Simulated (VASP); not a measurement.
# LaHg (Pm-3m) in VASP: further runs

The runs below take LaHg through relaxation of the atoms, with PBEsol.

Program: VASP 6.6.1. These are calculated values, not measurements. Logs are shortened: lines on timing, memory, paths and dates and some standing lists are left out, and cuts for length are marked.

### Step 1. The cell of the first run

Symmetry: Pm-3m, No. 221, cubic system. Conventional cell: a = 3.692 Å, b = 3.692 Å, c = 3.692 Å, α = 90.00°, β = 90.00°, γ = 90.00°. Within 4.2 Å of La (site symmetry m-3m) lie 8 Hg at 3.20 Å and 6 La at 3.69 Å. Within 4.2 Å of Hg (site symmetry m-3m) lie 8 La at 3.20 Å and 6 Hg at 3.69 Å.

### Step 2. Relaxation of the atoms, PBEsol

Contents of INCAR:

```
SYSTEM = LaHg
ALGO = Normal
EDIFF = 1E-6
EDIFFG = -0.01
ENCUT = 520
GGA = PS
IBRION = 2
ISIF = 2
ISMEAR = -1
LASPH = .True.
LCHARG = .False.
LREAL = .False.
LWAVE = .False.
NELM = 60
NSW = 50
PREC = Accurate
SIGMA = 0.05
```

Contents of KPOINTS:

```
k-points
0
Gamma
  9 9 9
  0 0 0
```

Contents of POSCAR:

```
LaHg
1.0
    3.6923908876      0.0000000000      0.0000000000
    0.0000000000      3.6923908876      0.0000000000
    0.0000000000      0.0000000000      3.6923908876
La Hg
1 1
Direct
    0.5000000000      0.5000000000      0.5000000000
    0.0000000000      0.0000000000      0.0000000000
```

Potentials or basis: VASP PAW PBE potentials, release 64 (La, Hg).

The run is started by

```
cat potpaw_PBE.64/La/POTCAR potpaw_PBE.64/Hg/POTCAR > POTCAR
mpirun -np 1 vasp_std > vasp.out
```

OUTCAR:

```text
SYSTEM = LaHg
   EDIFF = 1E-6
   EDIFFG = -0.01
   ENCUT = 520
   GGA = PS
   IBRION = 2
   ISIF = 2
   ISMEAR = -1
   LASPH = .True.
   LREAL = .False.
   NELM = 60
   NSW = 50
   PREC = Accurate

 ion  position               nearest neighbor table
   1  0.500  0.500  0.500-   2 3.20   2 3.20   2 3.20   2 3.20   2 3.20   2 3.20   2 3.20   2 3.20

   2  0.000  0.000  0.000-   1 3.20   1 3.20   1 3.20   1 3.20   1 3.20   1 3.20   1 3.20   1 3.20

  LATTYP: Found a simple cubic cell.
 ALAT       =     3.6923908876

  Lattice vectors:

 A1 = (   3.6923908876,   0.0000000000,   0.0000000000)
 A2 = (   0.0000000000,   3.6923908876,   0.0000000000)
 A3 = (   0.0000000000,   0.0000000000,   3.6923908876)

Analysis of symmetry for initial positions (statically):
=====================================================================
 Subroutine PRICEL returns:
 Original cell was already a primitive cell.

 Routine SETGRP: Setting up the symmetry group for a
 simple cubic supercell.

 Subroutine GETGRP returns: Found 48 space group operations
 (whereof 48 operations were pure point group operations)
 out of a pool of 48 trial point group operations.

The static configuration has the point symmetry O_h .

Analysis of symmetry for dynamics (positions and initial velocities):
=====================================================================
 Subroutine PRICEL returns:
 Original cell was already a primitive cell.

 Routine SETGRP: Setting up the symmetry group for a
 simple cubic supercell.

 Subroutine GETGRP returns: Found 48 space group operations
 (whereof 48 operations were pure point group operations)
 out of a pool of 48 trial point group operations.

The dynamic configuration has the point symmetry O_h .

 Subroutine INISYM returns: Found 48 space group operations
 (whereof 48 operations are pure point group operations),
 and found     1 'primitive' translations

----------------------------------------------------------------------------------------

                                     Primitive cell

  volume of cell :      50.3411

  direct lattice vectors                    reciprocal lattice vectors
     3.692390888  0.000000000  0.000000000     0.270827231  0.000000000  0.000000000
     0.000000000  3.692390888  0.000000000     0.000000000  0.270827231  0.000000000
     0.000000000  0.000000000  3.692390888     0.000000000  0.000000000  0.270827231

  length of vectors
     3.692390888  3.692390888  3.692390888     0.270827231  0.270827231  0.270827231

  position of ions in fractional coordinates (direct lattice)
     0.500000000  0.500000000  0.500000000
     0.000000000  0.000000000  0.000000000

  ion indices of the primitive-cell ions
   primitive index   ion index
                 1           1
                 2           2

----------------------------------------------------------------------------------------

 KPOINTS: k-points

Automatic generation of k-mesh.
 Grid dimensions read from file:
 generate k-points for:    9    9    9

 Generating k-lattice:

  Cartesian coordinates                     Fractional coordinates (reciprocal lattice)
     0.030091915  0.000000000  0.000000000     0.111111111  0.000000000  0.000000000
     0.000000000  0.030091915  0.000000000     0.000000000  0.111111111  0.000000000
     0.000000000  0.000000000  0.030091915     0.000000000  0.000000000  0.111111111

  Length of vectors
     0.030091915  0.030091915  0.030091915

  Shift w.r.t. Gamma in fractional coordinates (k-lattice)
     0.000000000  0.000000000  0.000000000

 Subroutine IBZKPT returns following result:
 ===========================================

 Found     35 irreducible k-points:

 Following reciprocal coordinates:
            Coordinates               Weight
  0.000000  0.000000  0.000000      1.000000
  0.111111  0.000000  0.000000      6.000000
  0.222222  0.000000  0.000000      6.000000
  0.333333  0.000000  0.000000      6.000000
  0.444444  0.000000  0.000000      6.000000
  0.111111  0.111111  0.000000     12.000000
[... 16 lines left out ...]
  0.333333  0.333333  0.111111     24.000000
  0.444444  0.333333  0.111111     48.000000
 [... further k-points ...]
   k-points           NKPTS =     35   k-points in BZ     NKDIM =     35   number of bands    NBANDS=     15
   number of dos      NEDOS =    301   number of ions     NIONS =      2
   total plane-waves  NPLWV =  21952
   dimension x,y,z NGX =    28 NGY =   28 NGZ =   28
   dimension x,y,z NGXF=    56 NGYF=   56 NGZF=   56
   ions per type =               1   1
   NGX,Y,Z   is equivalent  to a cutoff of  12.61, 12.61, 12.61 a.u.
   NGXF,Y,Z  is equivalent  to a cutoff of  25.21, 25.21, 25.21 a.u.
 SYSTEM =  LaHg
   PREC   = accura    normal or accurate (medium, high low for compatibility)
   ISTART =      0    job   : 0-new  1-cont  2-samecut
   ICHARG =      2    charge: 1-file 2-atom 10-const
   ISPIN  =      1    spin polarized calculation?
   LNONCOLLINEAR =      F non collinear calculations
   LSORBIT =      F    spin-orbit coupling
   LASPH  =      T    aspherical Exc in radial PAW
   ENCUT  =  520.0 eV  38.22 Ry    6.18 a.u.   6.87  6.87  6.87*2*pi/ulx,y,z
   NELM   =     60;   NELMIN=  2; NELMDL= -5     # of ELM steps
   EDIFF  = 0.1E-05   stopping-criterion for ELM
   LREAL  =      F    real-space projection
   EDIFFG = -.1E-01   stopping-criterion for IOM
   NSW    =     50    number of steps for IOM
   IBRION =      2    ionic relax: 0-MD 1-quasi-New 2-CG
   NFREE  =      1    steps in history (QN), initial steepest desc. (CG)
   ISIF   =      2    stress and relaxation
   ISYM   =      2    0-nonsym 1-usesym 2-fastsym
   POTIM  = 0.5000    time-step for ionic-motion
   TEBEG  =    0.0;   TEEND  =   0.0 temperature during run
   PSTRESS=    0.0 pullay stress
   NELECT =      23.0000    total number of electrons
   NUPDOWN=      -1.0000    fix difference up-down
   EMIN   =  10.00;   EMAX   =-10.00  energy-range for DOS
   EFERMI =   0.00;   METHOD = LEGACY
   ISMEAR =    -1;   SIGMA  =   0.05  broadening in eV -4-tet -1-fermi 0-gaus
   EFERMI_NEDOS =   21; number of points for ismear=-14 and -15
   IALGO  =     38    algorithm
   IMIX   =      4    mixing-type and parameters
     AMIX     =   0.40;   BMIX     =  1.00
     AMIX_MAG =   1.60;   BMIX_MAG =  1.00
  volume/ion in A,a.u.               =      25.17       169.86
  Fermi-wavevector in a.u.,A,eV,Ry     =   1.260888  2.382732 21.631059  1.589838
  Thomas-Fermi vector in A             =   2.394375
   LORBIT       =      0    0 simple, 1 ext, 2 COOP (PROOUT), +10 PAW based schemes
   GGA     = PS    functional components
   LHFCALC =     F    Hartree Fock is set to
   AEXX    =    0.0000 exact exchange contribution
   IVDW    =     0    specifies the selected vdW correction
   LEPSILON=     F    determine dielectric tensor
   LRPA    =     F    only Hartree local field effects (RPA)
 conjugate gradient relaxation of ions
 non-spin polarized calculation
  energy-cutoff  :      520.00
  volume of cell :       50.34
 maximum number of plane-waves:      1374
 NGX is ok and might be reduce to    28
   NGX = 13   NGY = 13   NGZ = 13

 number of electron      23.0000002 magnetization

 Free energy of the ion-electron system (eV)
  ---------------------------------------------------
  ext. energy  EPLUGINS =         0.00000000
  ---------------------------------------------------
  free energy    TOTEN  =        -6.85129824 eV

  energy without entropy =       -6.82539770  energy(sigma->0) =       -6.83834797

 E-fermi :   7.7769     XC(G=0): -11.1108

 val. band max:        7.7414928595   @ k =   0.4444   0.3333   0.1111
 cond. band min:       7.8063135210   @ k =   0.2222   0.1111   0.0000
 fundamental gap:      0.0648206616
 Fermi energy:         7.7769117565

 k-point     1 :       0.0000    0.0000    0.0000
  band No.  band energies     occupation
      1     -24.9989      2.00000
      2      -8.3584      2.00000
      3      -8.3584      2.00000
      4      -8.3584      2.00000
      5      -0.2781      2.00000
      6      -0.2781      2.00000
      7       0.2792      2.00000
      8       0.3333      2.00000
      9       0.3333      2.00000
     10       0.3333      2.00000
     11       7.7237      1.48723
     12       7.7237      1.48723
     13       9.6510      0.00000
     14       9.6510      0.00000
     15       9.6510      0.00000

 k-point     2 :       0.1111    0.0000    0.0000
  band No.  band energies     occupation
      1     -24.9884      2.00000
      2      -8.5022      2.00000
      3      -8.3522      2.00000
      4      -8.3522      2.00000
      5      -0.2588      2.00000
      6      -0.1931      2.00000
      7       0.3361      2.00000
      8       0.3361      2.00000
      9       0.3390      2.00000
     10       0.5173      2.00000
     11       7.6910      1.69579
     12       7.8084      0.69545
     13       9.5031      0.00000
     14       9.6095      0.00000
     15       9.6095      0.00000

 k-point     3 :       0.2222    0.0000    0.0000
  band No.  band energies     occupation
      1     -24.9618      2.00000
      2      -8.8421      2.00000
      3      -8.3364      2.00000
      4      -8.3364      2.00000
      5      -0.2091      2.00000
      6       0.0200      2.00000
      7       0.3450      2.00000
      8       0.3450      2.00000
      9       0.3535      2.00000
     10       1.1621      2.00000
     11       7.5927      1.95095
     12       7.6059      1.93662
     13       9.3105      0.00000
     14       9.4218      0.00000
     15       9.4218      0.00000
[... 343 lines left out ...]
 k-point    23 :       0.3333    0.3333    0.1111
  band No.  band energies     occupation
      1     -24.8607      2.00000
      2      -9.0469      2.00000
      3      -8.9768      2.00000
      4      -8.3484      2.00000
      5      -0.0047      2.00000
      6       0.0557      2.00000
      7       0.1387      2.00000
      8       0.2814      2.00000
      9       0.5254      2.00000
     10       2.6886      2.00000
     11       6.8520      2.00000
     12       7.9977      0.02390
     13       8.8486      0.00000
     14       9.4002      0.00000
     15       9.5620      0.00000

 k-point    24 :       0.4444    0.3333    0.1111
  band No.  band energies     occupation
      1     -24.8425      2.00000
      2      -9.2001      2.00000
      3      -8.9636      2.00000
      4      -8.3218      2.00000
      5      -0.0265      2.00000
      6      -0.0096      2.00000
      7       0.1367      2.00000
      8       0.2153      2.00000
      9       0.6352      2.00000
     10       2.8278      2.00000
     11       6.8669      2.00000
     12       7.7415      1.34009
     13       8.9459      0.00000
     14       9.5376      0.00000
     15       9.7129      0.00000

 [... further k-points ...]

------------------------ aborting loop because EDIFF is reached ----------------------------------------

  FORCE on cell =-STRESS in cart. coord.  units (eV):
  Direction    XX          YY          ZZ          XY          YZ          ZX
  --------------------------------------------------------------------------------------
  -------------------------------------------------------------------------------------
  Total        2.8250003      2.8250003      2.8250003      0.0000000     -0.0000000      0.0000000
  in kB       89.9096017     89.9096017     89.9096017      0.0000000     -0.0000000      0.0000000
  external PRESSURE =      89.9096017 kB  Pullay stress =       0.0000000 kB

 VOLUME and BASIS-vectors are now :
 -----------------------------------------------------------------------------
  energy-cutoff  :      520.00
  volume of cell :       50.34
      direct lattice vectors                 reciprocal lattice vectors
     3.692390888  0.000000000  0.000000000     0.270827231  0.000000000  0.000000000
     0.000000000  3.692390888  0.000000000     0.000000000  0.270827231  0.000000000
     0.000000000  0.000000000  3.692390888     0.000000000  0.000000000  0.270827231

 POSITION                                       TOTAL-FORCE (eV/Angst)
 -----------------------------------------------------------------------------------
      1.84620      1.84620      1.84620         0.000000      0.000000      0.000000
      0.00000      0.00000      0.00000         0.000000      0.000000      0.000000
 -----------------------------------------------------------------------------------
    total drift:                               -0.000000      0.000000      0.000000

  FREE ENERGIE OF THE ION-ELECTRON SYSTEM (eV)
  ---------------------------------------------------
  free  energy   TOTEN  =        -6.8512982439 eV

  energy  without entropy=       -6.8253977007  energy(sigma->0) =       -6.83834797

 reached required accuracy - stopping structural energy minimisation
```

Run time: 20 s. Hardware: 1 thread of Intel Xeon Platinum 8488C (Sapphire Rapids), shared host; peak memory 0.18 GiB.

Results:

* Free energy: -6.8513 eV
* Pressure after relaxing: 9.0 GPa
* Band gap on the k mesh: zero (an odd number of electrons rules out a gap without spin polarisation)

Final structure:
```yaml
crystal:
  lattice:
    - [3.69239, 0.00000, 0.00000]
    - [0.00000, 3.69239, 0.00000]
    - [0.00000, 0.00000, 3.69239]
  atoms:
    - { symbol: La, position: [0.50000, 0.50000, 0.50000] }
    - { symbol: Hg, position: [0.00000, 0.00000, 0.00000] }
```

Levels at points of the mesh, in eV from the Fermi level:
| k point | band 9 | band 10 | band 11 | band 12 | band 13 | band 14 |
| --- | --- | --- | --- | --- | --- | --- |
| (0.00, 0.00, 0.00) | -7.44 | -7.44 | -0.05 | -0.05 | 1.87 | 1.87 |

Caveat: the relaxation stopped at its first step, so nothing moved; the PAW data sets were made with another functional, which shifts forces and pressure a little; spin-orbit coupling is left out, which moves the levels of the heavy elements.

(Part 1 of 2 ends here.)

The gap in the log of VASP goes by the Fermi energy; the results here count the filled bands.